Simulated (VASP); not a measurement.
# Zr7Sb8Pd8 (a cell with a defect) in VASP: a series of runs

Runs on Zr7Sb8Pd8 (a cell with a defect). Level: PBE. Tasks: single point.

All numbers are computed with VASP 6.6.1; they aren't measurements. Logs are shortened: lines on timing, memory, paths and dates and some standing lists are left out, and cuts for length are marked.

## Step 1: The crystal as given

The cell holds a defect, 23 atoms: a = 6.883 Å, b = 8.664 Å, c = 7.949 Å, α = 90.00°, β = 90.00°, γ = 90.00°.

## Step 2: Single point, PBE

INCAR reads:

```
SYSTEM = Zr7Sb8Pd8
PREC = Accurate
ENCUT = 520
EDIFF = 1E-6
ISMEAR = 1
SIGMA = 0.15
LREAL = Auto
LASPH = .TRUE.
NELM = 100
ALGO = Fast
ISIF = 2
LWAVE = .FALSE.
LCHARG = .FALSE.
GGA = PE
NBANDS = 119
```

KPOINTS reads:

```
Automatic mesh
0
G
  2 2 2
  0 0 0
```

POSCAR reads:

```
Zr7Sb8Pd8
1.0
    6.8825580000      0.0000000000      0.0000000000
    0.0000000000      8.6643060000      0.0000000000
    0.0000000000      0.0000000000      7.9491830000
Sb Zr Pd
8 7 8
Direct
    0.2390332199      0.1367246263      0.1203129932
    0.2318109052      0.3754926246      0.6245409119
    0.7675775489      0.1415690997      0.3693977104
    0.7129735776      0.3470513391      0.8752289386
    0.2831631786      0.6482025219      0.1401120090
    0.2370858335      0.8650764412      0.6284142660
    0.7682198973      0.6259998204      0.3730909202
    0.7644749234      0.8611300201      0.8737311746
    0.5224368614      0.1127115086      0.6800783175
    0.0227838254      0.1245350753      0.8043978859
    0.4702119474      0.3776835675      0.3178431041
    0.5296383990      0.6217820562      0.6829683000
    0.9792982493      0.8798002979      0.1915162854
    0.0116081841      0.5455274779      0.9159477144
    0.4801684199      0.8895021713      0.3192514250
    0.6378901565      0.1028089266      0.0593194294
    0.8395900187      0.3825895577      0.5630874267
    0.1536194828      0.1177990482      0.4455085510
    0.3425063763      0.3800465958      0.9496486620
    0.6540316841      0.6207928252      0.0562250234
    0.8505651532      0.8867545768      0.5480223565
    0.1539394219      0.6242412260      0.4474854837
    0.3620759898      0.8897892110      0.9386638853
```

Potentials or basis: VASP PAW PBE potentials, release 64 (Sb, Zr_sv, Pd).

The run is started by

```console
$ cat potpaw_PBE.64/Sb/POTCAR potpaw_PBE.64/Zr_sv/POTCAR potpaw_PBE.64/Pd/POTCAR > POTCAR
$ mpirun -np 1 vasp_std > vasp.out
```

OUTCAR:

```text
SYSTEM = Zr7Sb8Pd8
   PREC = Accurate
   ENCUT = 520
   EDIFF = 1E-6
   ISMEAR = 1
   LREAL = Auto
   LASPH = .TRUE.
   NELM = 100
   ISIF = 2
   GGA = PE

 ion  position               nearest neighbor table
   1  0.239  0.137  0.120-  19 2.61  18 2.66  23 2.72  16 2.80  13 2.91  10 2.92  11 3.06  15 3.14

   2  0.232  0.375  0.625-  22 2.63  19 2.69  18 2.70  17 2.74  11 2.94  10 2.97  12 3.00   9 3.06
                            14 3.14
   3  0.768  0.142  0.369-  17 2.64  16 2.64  21 2.69  18 2.73  11 2.92  15 2.97   9 3.00  13 3.04
[... 9 lines left out ...]
   8  0.764  0.861  0.874-  20 2.65  21 2.67  16 2.71  23 2.83  13 2.93  10 2.94  12 3.04   9 3.15
                            14 3.24
   9  0.522  0.113  0.680-   4 2.87   6 2.94   3 3.00  23 3.03   2 3.06  16 3.12   8 3.15  18 3.15
                            21 3.17  17 3.33  19 3.39  15 3.47  10 3.58  10 3.58  11 3.70
  10  0.023  0.125  0.804-   1 2.92   4 2.93   8 2.94   2 2.97  18 2.99   6 3.03  21 3.13  17 3.20
                            23 3.28  19 3.33  16 3.34   9 3.58   9 3.58  13 3.75  14 3.75
  11  0.470  0.378  0.318-   3 2.92   2 2.94   7 3.00   5 3.02  19 3.06   1 3.06  17 3.20  20 3.22
                            22 3.22  18 3.29  16 3.35  12 3.61   9 3.70
  12  0.530  0.622  0.683-   6 2.95   7 2.96   2 3.00   8 3.04  20 3.09   4 3.10  17 3.12  22 3.19
                            19 3.25  23 3.29  21 3.36  11 3.61  15 3.72  14 3.86
  13  0.979  0.880  0.192-   1 2.91   5 2.93   8 2.93  21 2.97   7 3.00   3 3.04  18 3.13  16 3.22
                            22 3.24  23 3.31  20 3.35  15 3.58  15 3.59  14 3.64  10 3.75
  14  0.012  0.546  0.916-   4 2.70  19 2.70   5 2.73  20 2.78   2 3.14   8 3.24  17 3.36  13 3.64
                            10 3.75  12 3.86
  15  0.480  0.890  0.319-   5 2.87   3 2.97  16 2.98   6 2.98   7 3.05  21 3.13  23 3.13   1 3.14
                            18 3.16  20 3.35  22 3.37   9 3.47  13 3.58  13 3.59  12 3.72
  16  0.638  0.103  0.059-   4 2.62   3 2.64   8 2.71   1 2.80  23 2.82  15 2.98   9 3.12  13 3.22
                            19 3.27  10 3.34  11 3.35
  17  0.840  0.383  0.563-   7 2.64   3 2.64   4 2.65   2 2.74  12 3.12  22 3.15  11 3.20  10 3.20
                            18 3.29   9 3.33  14 3.36
  18  0.154  0.118  0.446-   1 2.66   6 2.69   2 2.70   3 2.73  10 2.99  21 3.00  13 3.13   9 3.15
                            15 3.16  17 3.29  11 3.29
  19  0.343  0.380  0.950-   1 2.61   4 2.63   2 2.69  14 2.70   5 2.80  11 3.06  20 3.11  12 3.25
                            16 3.27  10 3.33   9 3.39
  20  0.654  0.621  0.056-   7 2.64   5 2.65   8 2.65  14 2.78   4 2.80  12 3.09  19 3.11  23 3.22
                            11 3.22  13 3.35  15 3.35
  21  0.851  0.887  0.548-   8 2.67   3 2.69   7 2.71   6 2.74  13 2.97  18 3.00  10 3.13  15 3.13
                             9 3.17  22 3.19  12 3.36
  22  0.154  0.624  0.447-   6 2.60   5 2.61   2 2.63   7 2.72  17 3.15  21 3.19  12 3.19  11 3.22
                            13 3.24  15 3.37
  23  0.362  0.890  0.939-   6 2.62   5 2.69   1 2.72  16 2.82   8 2.83   9 3.03  15 3.13  20 3.22
                            10 3.28  12 3.29  13 3.31

  LATTYP: Found a simple orthorhombic cell.
 ALAT       =     6.8825580000
 B/A-ratio  =     1.1549750834
 C/A-ratio  =     1.2588787483

  Lattice vectors:

 A1 = (  -6.8825580000,   0.0000000000,   0.0000000000)
 A2 = (   0.0000000000,   0.0000000000,   7.9491830000)
 A3 = (   0.0000000000,   8.6643060000,   0.0000000000)

Analysis of symmetry for initial positions (statically):
=====================================================================
 Subroutine PRICEL returns:
 Original cell was already a primitive cell.

 Routine SETGRP: Setting up the symmetry group for a
 simple orthorhombic supercell.

 Subroutine GETGRP returns: Found  1 space group operations
 (whereof  1 operations were pure point group operations)
 out of a pool of  8 trial point group operations.

The static configuration has the point symmetry C_1 .

Analysis of symmetry for dynamics (positions and initial velocities):
=====================================================================
 Subroutine PRICEL returns:
 Original cell was already a primitive cell.

 Routine SETGRP: Setting up the symmetry group for a
 simple orthorhombic supercell.

 Subroutine GETGRP returns: Found  1 space group operations
 (whereof  1 operations were pure point group operations)
 out of a pool of  8 trial point group operations.

The dynamic configuration has the point symmetry C_1 .

 Subroutine INISYM returns: Found  1 space group operations
 (whereof  1 operations are pure point group operations),
[... 76 lines left out ...]

  Cartesian coordinates                     Fractional coordinates (reciprocal lattice)
     0.072647408  0.000000000  0.000000000     0.500000000  0.000000000  0.000000000
     0.000000000  0.057708026  0.000000000     0.000000000  0.500000000  0.000000000
     0.000000000  0.000000000  0.062899546     0.000000000  0.000000000  0.500000000

  Length of vectors
     0.072647408  0.057708026  0.062899546

  Shift w.r.t. Gamma in fractional coordinates (k-lattice)
     0.000000000  0.000000000  0.000000000

 Subroutine IBZKPT returns following result:
 ===========================================

 Found      8 irreducible k-points:

 Following reciprocal coordinates:
            Coordinates               Weight
  0.000000  0.000000  0.000000      1.000000
  0.500000  0.000000  0.000000      1.000000
  0.000000  0.500000  0.000000      1.000000
  0.500000  0.500000  0.000000      1.000000
  0.000000  0.000000  0.500000      1.000000
  0.500000  0.000000  0.500000      1.000000
  0.000000  0.500000  0.500000      1.000000
  0.500000  0.500000  0.500000      1.000000
   k-points           NKPTS =      8   k-points in BZ     NKDIM =      8   number of bands    NBANDS=    119
   number of dos      NEDOS =    301   number of ions     NIONS =     23
   total plane-waves  NPLWV = 207360
   dimension x,y,z NGX =    54 NGY =   64 NGZ =   60
   dimension x,y,z NGXF=   108 NGYF=  128 NGZF=  120
   ions per type =               8   7   8
   NGX,Y,Z   is equivalent  to a cutoff of  13.04, 12.28, 12.55 a.u.
   NGXF,Y,Z  is equivalent  to a cutoff of  26.09, 24.56, 25.10 a.u.
 SYSTEM =  Zr7Sb8Pd8
   PREC   = accura    normal or accurate (medium, high low for compatibility)
   ISTART =      0    job   : 0-new  1-cont  2-samecut
   ICHARG =      2    charge: 1-file 2-atom 10-const
   ISPIN  =      1    spin polarized calculation?
   LNONCOLLINEAR =      F non collinear calculations
   LSORBIT =      F    spin-orbit coupling
   LASPH  =      T    aspherical Exc in radial PAW
   ENCUT  =  520.0 eV  38.22 Ry    6.18 a.u.  12.80 16.11 14.78*2*pi/ulx,y,z
   NELM   =    100;   NELMIN=  2; NELMDL= -5     # of ELM steps
   EDIFF  = 0.1E-05   stopping-criterion for ELM
   LREAL  =      T    real-space projection
   EDIFFG = 0.1E-04   stopping-criterion for IOM
   NSW    =      0    number of steps for IOM
   IBRION =     -1    ionic relax: 0-MD 1-quasi-New 2-CG
   NFREE  =      0    steps in history (QN), initial steepest desc. (CG)
   ISIF   =      2    stress and relaxation
   ISYM   =      2    0-nonsym 1-usesym 2-fastsym
   POTIM  = 0.5000    time-step for ionic-motion
   TEBEG  =    0.0;   TEEND  =   0.0 temperature during run
   PSTRESS=    0.0 pullay stress
   NELECT =     204.0000    total number of electrons
   NUPDOWN=      -1.0000    fix difference up-down
   EMIN   =  10.00;   EMAX   =-10.00  energy-range for DOS
   EFERMI =   0.00;   METHOD = LEGACY
   ISMEAR =     1;   SIGMA  =   0.15  broadening in eV -4-tet -1-fermi 0-gaus
   EFERMI_NEDOS =   21; number of points for ismear=-14 and -15
   IALGO  =     68    algorithm
   IMIX   =      4    mixing-type and parameters
     AMIX     =   0.40;   BMIX     =  1.00
     AMIX_MAG =   1.60;   BMIX_MAG =  1.00
  volume/ion in A,a.u.               =      20.61       139.08
  Fermi-wavevector in a.u.,A,eV,Ry     =   1.235993  2.335689 20.785346  1.527680
  Thomas-Fermi vector in A             =   2.370620
   LORBIT       =      0    0 simple, 1 ext, 2 COOP (PROOUT), +10 PAW based schemes
   GGA     = PE    functional components
   LHFCALC =     F    Hartree Fock is set to
   AEXX    =    0.0000 exact exchange contribution
   IVDW    =     0    specifies the selected vdW correction
   LEPSILON=     F    determine dielectric tensor
   LRPA    =     F    only Hartree local field effects (RPA)
 non-spin polarized calculation
 RMM-DIIS sequential band-by-band and
 Methfessel and Paxton  Order N= 1 SIGMA  =   0.15
  energy-cutoff  :      520.00
  volume of cell :      474.03
 maximum number of plane-waves:     12812
 NGX is ok and might be reduce to    54
   NGX = 25   NGY = 33   NGZ = 29

 number of electron     204.0000004 magnetization

 Free energy of the ion-electron system (eV)
  ---------------------------------------------------
  ext. energy  EPLUGINS =         0.00000000
  ---------------------------------------------------
  free energy    TOTEN  =      -148.82658767 eV

  energy without entropy =     -148.82371684  energy(sigma->0) =     -148.82563073

 E-fermi :   9.9550     XC(G=0): -11.3381

 val. band max:        9.9527162712   @ k =   0.0000   0.5000   0.0000
 cond. band min:       9.9721346333   @ k =   0.0000   0.0000   0.0000
 fundamental gap:      0.0194183621
 Fermi energy:         9.9549909182

 k-point     1 :       0.0000    0.0000    0.0000
  band No.  band energies     occupation
      1     -39.8258      2.00000
      2     -39.8136      2.00000
      3     -39.7442      2.00000
      4     -39.5633      2.00000
      5     -39.5304      2.00000
      6     -39.5029      2.00000
[... 925 lines left out ...]
    113      10.9826     -0.00000
    114      11.2130     -0.00000
 [bands above 114 left out]

------------------------ aborting loop because EDIFF is reached ----------------------------------------

  FORCE on cell =-STRESS in cart. coord.  units (eV):
  Direction    XX          YY          ZZ          XY          YZ          ZX
  --------------------------------------------------------------------------------------
  -------------------------------------------------------------------------------------
  Total       13.4296299      4.5456189      6.2647998      4.8611535      0.6319364      3.4110035
  in kB       45.3908660     15.3637578     21.1744250     16.4302343      2.1358845     11.5288661
  external PRESSURE =      27.3096829 kB  Pullay stress =       0.0000000 kB

 VOLUME and BASIS-vectors are now :
 -----------------------------------------------------------------------------
  energy-cutoff  :      520.00
  volume of cell :      474.03
      direct lattice vectors                 reciprocal lattice vectors
     6.882558000  0.000000000  0.000000000     0.145294816  0.000000000  0.000000000
     0.000000000  8.664306000  0.000000000     0.000000000  0.115416053  0.000000000
     0.000000000  0.000000000  7.949183000     0.000000000  0.000000000  0.125799092

 POSITION                                       TOTAL-FORCE (eV/Angst)
 -----------------------------------------------------------------------------------
      1.64516      1.18462      0.95639         0.046639     -0.129727      0.016719
      1.59545      3.25338      4.96459        -0.011157     -0.056326      0.017729
      5.28290      1.22660      2.93641         0.010169     -0.016749      0.033663
      4.90708      3.00696      6.95735         0.132727      0.072255      0.353129
      1.94889      5.61622      1.11378        -0.158712     -0.306505      0.115959
      1.63176      7.49529      4.99538         0.025114      0.050722      0.079160
[... 15 lines left out ...]
      1.05950      5.40862      3.55714        -0.058733      0.067297      0.217789
      2.49201      7.70941      7.46161        -0.084690     -0.199917      0.106995
 -----------------------------------------------------------------------------------
    total drift:                                0.003075     -0.017169      0.029902

  FREE ENERGIE OF THE ION-ELECTRON SYSTEM (eV)
  ---------------------------------------------------
  free  energy   TOTEN  =      -148.8265876688 eV

  energy  without entropy=     -148.8237168392  energy(sigma->0) =     -148.82563073
```

Run time: 27 min. Hardware: 1 thread of Intel Xeon Platinum 8259CL at 2.50GHz (Skylake/Cascade Lake), shared host; peak memory 0.65 GiB.

Results:

```yaml
Free_energy: -148.8266 eV
Pressure: 2.7 GPa
Largest_force: 2.258 eV/Å
Band_gap_on_the_k_mesh: none (metal or under the smearing width)
```

Forces in eV/Å, atoms in the order of the input:
```
Sb   0.047 -0.130  0.017
Sb  -0.011 -0.056  0.018
Sb   0.010 -0.017  0.034
Sb   0.133  0.072  0.353
Sb  -0.159 -0.307  0.116
Sb   0.025  0.051  0.079
Sb   0.000 -0.013  0.102
Sb  -0.082  0.000  0.065
Zr   0.011  0.037  0.111
Zr   0.043  0.041  0.023
Zr  -0.027 -0.058  0.094
Zr  -0.034 -0.053  0.082
Zr  -0.037 -0.070  0.028
Zr   0.327  1.049 -1.973
Zr  -0.019 -0.111  0.040
Pd  -0.031 -0.060 -0.004
Pd  -0.102 -0.024  0.141
Pd  -0.005 -0.013 -0.002
Pd  -0.038 -0.130  0.174
Pd   0.073 -0.102  0.125
Pd   0.021  0.026  0.052
Pd  -0.059  0.067  0.218
Pd  -0.085 -0.200  0.107
```

Caveat: the k mesh is coarse (spacing up to 0.46 Å⁻¹), so the values aren't converged.

(Part 1 of 2 ends here.)
